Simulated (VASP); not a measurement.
# ZrHg (P4/mmm) in VASP: notebook

Runs on ZrHg. Level: PBEsol. Tasks: single point.

All numbers are computed with VASP 6.6.1; they aren't measurements. Logs are shortened: lines on timing, memory, paths and dates and some standing lists are left out, and cuts for length are marked.

## Step 1: The cell of the first run

Symmetry: P4/mmm, No. 123, tetragonal system. The conventional cell has a = 3.196 Å, b = 3.196 Å, c = 4.086 Å, α = 90.00°, β = 90.00°, γ = 90.00°. Within 4.1 Å of Zr (site symmetry 4/mmm) lie 8 Hg at 3.05 Å and 6 Zr at 3.20 to 4.09 Å. Hg (site symmetry 4/mmm) has 8 Zr at 3.05 Å and 6 Hg at 3.20 to 4.09 Å within 4.1 Å.

## Step 2: Single point, PBEsol (biaxial strain in the a-b plane: +3.0 %, then relaxed in part)

The input, INCAR:

```
SYSTEM = ZrHg
ALGO = Normal
EDIFF = 1E-6
ENCUT = 550
GGA = PS
GGA_COMPAT = .FALSE.
ISIF = 2
ISMEAR = 0
LASPH = .TRUE.
LCHARG = .FALSE.
LREAL = .FALSE.
LWAVE = .FALSE.
NBANDS = 23
NELM = 120
PREC = Accurate
SIGMA = 0.1
```

The input, KPOINTS:

```
k-points
0
G
  14 14 10
  0 0 0
```

The input, POSCAR:

```
ZrHg
1.0
    3.1958293974      0.0000000000      0.0000000000
    0.0000000000      3.1958293974      0.0000000000
    0.0000000000      0.0000000000      4.0861428195
Zr Hg
1 1
Direct
    0.5000000000      0.5000000000      0.5000000000
    0.0000000000      0.0000000000      0.0000000000
```

Potentials or basis: VASP PAW PBE potentials, release 64 (Zr_sv, Hg_sv_GW).

Launch:

```
$ cat potpaw_PBE.64/Zr_sv/POTCAR potpaw_PBE.64/Hg_sv_GW/POTCAR > POTCAR
$ mpirun -np 1 vasp_std > vasp.out
```

OUTCAR:

```text
SYSTEM = ZrHg
   EDIFF = 1E-6
   ENCUT = 550
   GGA = PS
   ISIF = 2
   ISMEAR = 0
   LASPH = .TRUE.
   LREAL = .FALSE.
   NELM = 120
   PREC = Accurate

 ion  position               nearest neighbor table
   1  0.500  0.500  0.500-   2 3.05   2 3.05   2 3.05   2 3.05   2 3.05   2 3.05   2 3.05   2 3.05

   2  0.000  0.000  0.000-   1 3.05   1 3.05   1 3.05   1 3.05   1 3.05   1 3.05   1 3.05   1 3.05

  LATTYP: Found a simple tetragonal cell.
 ALAT       =     3.1958293974
 C/A-ratio  =     1.2785860293

  Lattice vectors:

 A1 = (   3.1958293974,   0.0000000000,   0.0000000000)
 A2 = (   0.0000000000,   3.1958293974,   0.0000000000)
 A3 = (   0.0000000000,   0.0000000000,   4.0861428195)

Analysis of symmetry for initial positions (statically):
=====================================================================
 Subroutine PRICEL returns:
 Original cell was already a primitive cell.

 Routine SETGRP: Setting up the symmetry group for a
 simple tetragonal supercell.

 Subroutine GETGRP returns: Found 16 space group operations
 (whereof 16 operations were pure point group operations)
 out of a pool of 16 trial point group operations.

The static configuration has the point symmetry D_4h.

Analysis of symmetry for dynamics (positions and initial velocities):
=====================================================================
 Subroutine PRICEL returns:
 Original cell was already a primitive cell.

 Routine SETGRP: Setting up the symmetry group for a
 simple tetragonal supercell.

 Subroutine GETGRP returns: Found 16 space group operations
 (whereof 16 operations were pure point group operations)
 out of a pool of 16 trial point group operations.

The dynamic configuration has the point symmetry D_4h.

 Subroutine INISYM returns: Found 16 space group operations
 (whereof 16 operations are pure point group operations),
 and found     1 'primitive' translations

----------------------------------------------------------------------------------------

                                     Primitive cell

  volume of cell :      41.7331

  direct lattice vectors                    reciprocal lattice vectors
     3.195829397  0.000000000  0.000000000     0.312907817  0.000000000  0.000000000
     0.000000000  3.195829397  0.000000000     0.000000000  0.312907817  0.000000000
     0.000000000  0.000000000  4.086142820     0.000000000  0.000000000  0.244729576

  length of vectors
     3.195829397  3.195829397  4.086142820     0.312907817  0.312907817  0.244729576

  position of ions in fractional coordinates (direct lattice)
     0.500000000  0.500000000  0.500000000
     0.000000000  0.000000000  0.000000000

  ion indices of the primitive-cell ions
   primitive index   ion index
                 1           1
                 2           2

----------------------------------------------------------------------------------------

 KPOINTS: k-points

Automatic generation of k-mesh.
 Grid dimensions read from file:
 generate k-points for:   14   14   10

 Generating k-lattice:

  Cartesian coordinates                     Fractional coordinates (reciprocal lattice)
     0.022350558  0.000000000  0.000000000     0.071428571  0.000000000  0.000000000
     0.000000000  0.022350558  0.000000000     0.000000000  0.071428571  0.000000000
     0.000000000  0.000000000  0.024472958     0.000000000  0.000000000  0.100000000

  Length of vectors
     0.022350558  0.022350558  0.024472958

  Shift w.r.t. Gamma in fractional coordinates (k-lattice)
     0.000000000  0.000000000  0.000000000

 Subroutine IBZKPT returns following result:
 ===========================================

 Found    216 irreducible k-points:

 Following reciprocal coordinates:
            Coordinates               Weight
  0.000000  0.000000  0.000000      1.000000
  0.071429  0.000000  0.000000      4.000000
  0.142857  0.000000  0.000000      4.000000
  0.214286  0.000000  0.000000      4.000000
  0.285714  0.000000  0.000000      4.000000
  0.357143  0.000000  0.000000      4.000000
[... 16 lines left out ...]
  0.285714  0.214286  0.000000      8.000000
  0.357143  0.214286  0.000000      8.000000
 [... further k-points ...]
   k-points           NKPTS =    216   k-points in BZ     NKDIM =    216   number of bands    NBANDS=     23
   number of dos      NEDOS =    301   number of ions     NIONS =      2
   total plane-waves  NPLWV =  18432
   dimension x,y,z NGX =    24 NGY =   24 NGZ =   32
   dimension x,y,z NGXF=    48 NGYF=   48 NGZF=   64
   ions per type =               1   1
   NGX,Y,Z   is equivalent  to a cutoff of  12.48, 12.48, 13.02 a.u.
   NGXF,Y,Z  is equivalent  to a cutoff of  24.97, 24.97, 26.04 a.u.
 SYSTEM =  ZrHg
   PREC   = accura    normal or accurate (medium, high low for compatibility)
   ISTART =      0    job   : 0-new  1-cont  2-samecut
   ICHARG =      2    charge: 1-file 2-atom 10-const
   ISPIN  =      1    spin polarized calculation?
   LNONCOLLINEAR =      F non collinear calculations
   LSORBIT =      F    spin-orbit coupling
   LASPH  =      T    aspherical Exc in radial PAW
   ENCUT  =  550.0 eV  40.42 Ry    6.36 a.u.   6.11  6.11  7.81*2*pi/ulx,y,z
   NELM   =    120;   NELMIN=  2; NELMDL= -5     # of ELM steps
   EDIFF  = 0.1E-05   stopping-criterion for ELM
   LREAL  =      F    real-space projection
   EDIFFG = 0.1E-04   stopping-criterion for IOM
   NSW    =      0    number of steps for IOM
   IBRION =     -1    ionic relax: 0-MD 1-quasi-New 2-CG
   NFREE  =      0    steps in history (QN), initial steepest desc. (CG)
   ISIF   =      2    stress and relaxation
   ISYM   =      2    0-nonsym 1-usesym 2-fastsym
   POTIM  = 0.5000    time-step for ionic-motion
   TEBEG  =    0.0;   TEEND  =   0.0 temperature during run
   PSTRESS=    0.0 pullay stress
   NELECT =      32.0000    total number of electrons
   NUPDOWN=      -1.0000    fix difference up-down
   EMIN   =  10.00;   EMAX   =-10.00  energy-range for DOS
   EFERMI =   0.00;   METHOD = LEGACY
   ISMEAR =     0;   SIGMA  =   0.10  broadening in eV -4-tet -1-fermi 0-gaus
   EFERMI_NEDOS =   21; number of points for ismear=-14 and -15
   IALGO  =     38    algorithm
   IMIX   =      4    mixing-type and parameters
     AMIX     =   0.40;   BMIX     =  1.00
     AMIX_MAG =   1.60;   BMIX_MAG =  1.00
  volume/ion in A,a.u.               =      20.87       140.81
  Fermi-wavevector in a.u.,A,eV,Ry     =   1.498412  2.831588 30.548326  2.245239
  Thomas-Fermi vector in A             =   2.610174
   LORBIT       =      0    0 simple, 1 ext, 2 COOP (PROOUT), +10 PAW based schemes
   GGA     = PS    functional components
   LHFCALC =     F    Hartree Fock is set to
   AEXX    =    0.0000 exact exchange contribution
   IVDW    =     0    specifies the selected vdW correction
   LEPSILON=     F    determine dielectric tensor
   LRPA    =     F    only Hartree local field effects (RPA)
 non-spin polarized calculation
 Gauss-broadening in eV      SIGMA  =   0.10
  energy-cutoff  :      550.00
  volume of cell :       41.73
 maximum number of plane-waves:      1248
   NGX = 13   NGY = 13   NGZ = 15

 number of electron      32.0000000 magnetization

 Free energy of the ion-electron system (eV)
  ---------------------------------------------------
  ext. energy  EPLUGINS =         0.00000000
  ---------------------------------------------------
  free energy    TOTEN  =       -10.26408751 eV

  energy without entropy =      -10.25190567  energy(sigma->0) =      -10.25799659

 E-fermi :   8.7884     XC(G=0): -12.0398

 val. band max:        8.7813056819   @ k =   0.2857   0.1429   0.3000
 cond. band min:       8.7908779284   @ k =   0.3571   0.0000   0.3000
 fundamental gap:      0.0095722464
 Fermi energy:         8.7884464717

 k-point     1 :       0.0000    0.0000    0.0000
  band No.  band energies     occupation
      1    -106.7331      2.00000
      2     -54.9928      2.00000
      3     -54.9775      2.00000
      4     -54.9775      2.00000
      5     -40.0835      2.00000
      6     -18.2345      2.00000
[... 15 lines left out ...]
     22      16.1460      0.00000
     23      17.5650      0.00000

 k-point     2 :       0.0714    0.0000    0.0000
  band No.  band energies     occupation
      1    -106.7330      2.00000
      2     -54.9927      2.00000
      3     -54.9786      2.00000
      4     -54.9775      2.00000
      5     -40.0810      2.00000
      6     -18.2319      2.00000
[... 15 lines left out ...]
     22      16.4506      0.00000
     23      18.0044      0.00000

 k-point     3 :       0.1429    0.0000    0.0000
  band No.  band energies     occupation
      1    -106.7330      2.00000
      2     -54.9924      2.00000
      3     -54.9815      2.00000
      4     -54.9772      2.00000
      5     -40.0741      2.00000
      6     -18.2246      2.00000
[... 15 lines left out ...]
     22      17.1965      0.00000
     23      18.3572      0.00000

 k-point     4 :       0.2143    0.0000    0.0000
  band No.  band energies     occupation
      1    -106.7329      2.00000
      2     -54.9921      2.00000
      3     -54.9857      2.00000
      4     -54.9769      2.00000
      5     -40.0642      2.00000
      6     -18.2141      2.00000
[... 15 lines left out ...]
     22      18.1804      0.00000
     23      18.3185      0.00000

 k-point     5 :       0.2857    0.0000    0.0000
  band No.  band energies     occupation
      1    -106.7328      2.00000
      2     -54.9918      2.00000
      3     -54.9903      2.00000
      4     -54.9766      2.00000
      5     -40.0531      2.00000
      6     -18.2024      2.00000
[... 434 lines left out ...]
 k-point    22 :       0.2143    0.2143    0.0000
  band No.  band energies     occupation
      1    -106.7327      2.00000
      2     -54.9915      2.00000
      3     -54.9850      2.00000
      4     -54.9849      2.00000
      5     -40.0453      2.00000
      6     -18.1917      2.00000
[... 15 lines left out ...]
     22      15.8660      0.00000
     23      19.2748      0.00000

 k-point    23 :       0.2857    0.2143    0.0000
  band No.  band energies     occupation
      1    -106.7326      2.00000
      2     -54.9911      2.00000
      3     -54.9897      2.00000
      4     -54.9847      2.00000
      5     -40.0344      2.00000
      6     -18.1788      2.00000
[... 15 lines left out ...]
     22      16.5480      0.00000
     23      19.1389      0.00000

 k-point    24 :       0.3571    0.2143    0.0000
  band No.  band energies     occupation
      1    -106.7326      2.00000
      2     -54.9938      2.00000
      3     -54.9908      2.00000
      4     -54.9844      2.00000
      5     -40.0246      2.00000
      6     -18.2482      2.00000
[... 15 lines left out ...]
     22      17.2754      0.00000
     23      18.8208      0.00000

 [... further k-points ...]

------------------------ aborting loop because EDIFF is reached ----------------------------------------

  FORCE on cell =-STRESS in cart. coord.  units (eV):
  Direction    XX          YY          ZZ          XY          YZ          ZX
  --------------------------------------------------------------------------------------
  -------------------------------------------------------------------------------------
  Total       -0.5967408     -0.5967408     -0.0208936      0.0000000      0.0000000      0.0000000
  in kB      -22.9094999    -22.9094999     -0.8021266      0.0000000      0.0000000      0.0000000
  external PRESSURE =     -15.5403755 kB  Pullay stress =       0.0000000 kB

 VOLUME and BASIS-vectors are now :
 -----------------------------------------------------------------------------
  energy-cutoff  :      550.00
  volume of cell :       41.73
      direct lattice vectors                 reciprocal lattice vectors
     3.195829397  0.000000000  0.000000000     0.312907817  0.000000000  0.000000000
     0.000000000  3.195829397  0.000000000     0.000000000  0.312907817  0.000000000
     0.000000000  0.000000000  4.086142820     0.000000000  0.000000000  0.244729576

 POSITION                                       TOTAL-FORCE (eV/Angst)
 -----------------------------------------------------------------------------------
      1.59791      1.59791      2.04307         0.000000      0.000000      0.000000
      0.00000      0.00000      0.00000         0.000000      0.000000      0.000000
 -----------------------------------------------------------------------------------
    total drift:                                0.000000      0.000000     -0.000000

  FREE ENERGIE OF THE ION-ELECTRON SYSTEM (eV)
  ---------------------------------------------------
  free  energy   TOTEN  =       -10.2640875078 eV

  energy  without entropy=      -10.2519056688  energy(sigma->0) =      -10.25799659
```

Wall time 65 s (1 thread of Intel Xeon 6975P-C (Granite Rapids), shared host); peak memory 0.37 GiB.

Results:

```
Free energy            : -10.2641 eV
Pressure               : -1.6 GPa
Band gap on the k mesh : zero (bands 16 and 17 overlap by 1.29 eV)
```

Caveat: the cell differs from its parent crystal (biaxial strain in the a-b plane: +3.0 %, then relaxed in part); the PAW data sets were made with another functional, which shifts forces and pressure a little; spin-orbit coupling is left out, which moves the levels of the heavy elements.

(Continued in part 2 of 2.)
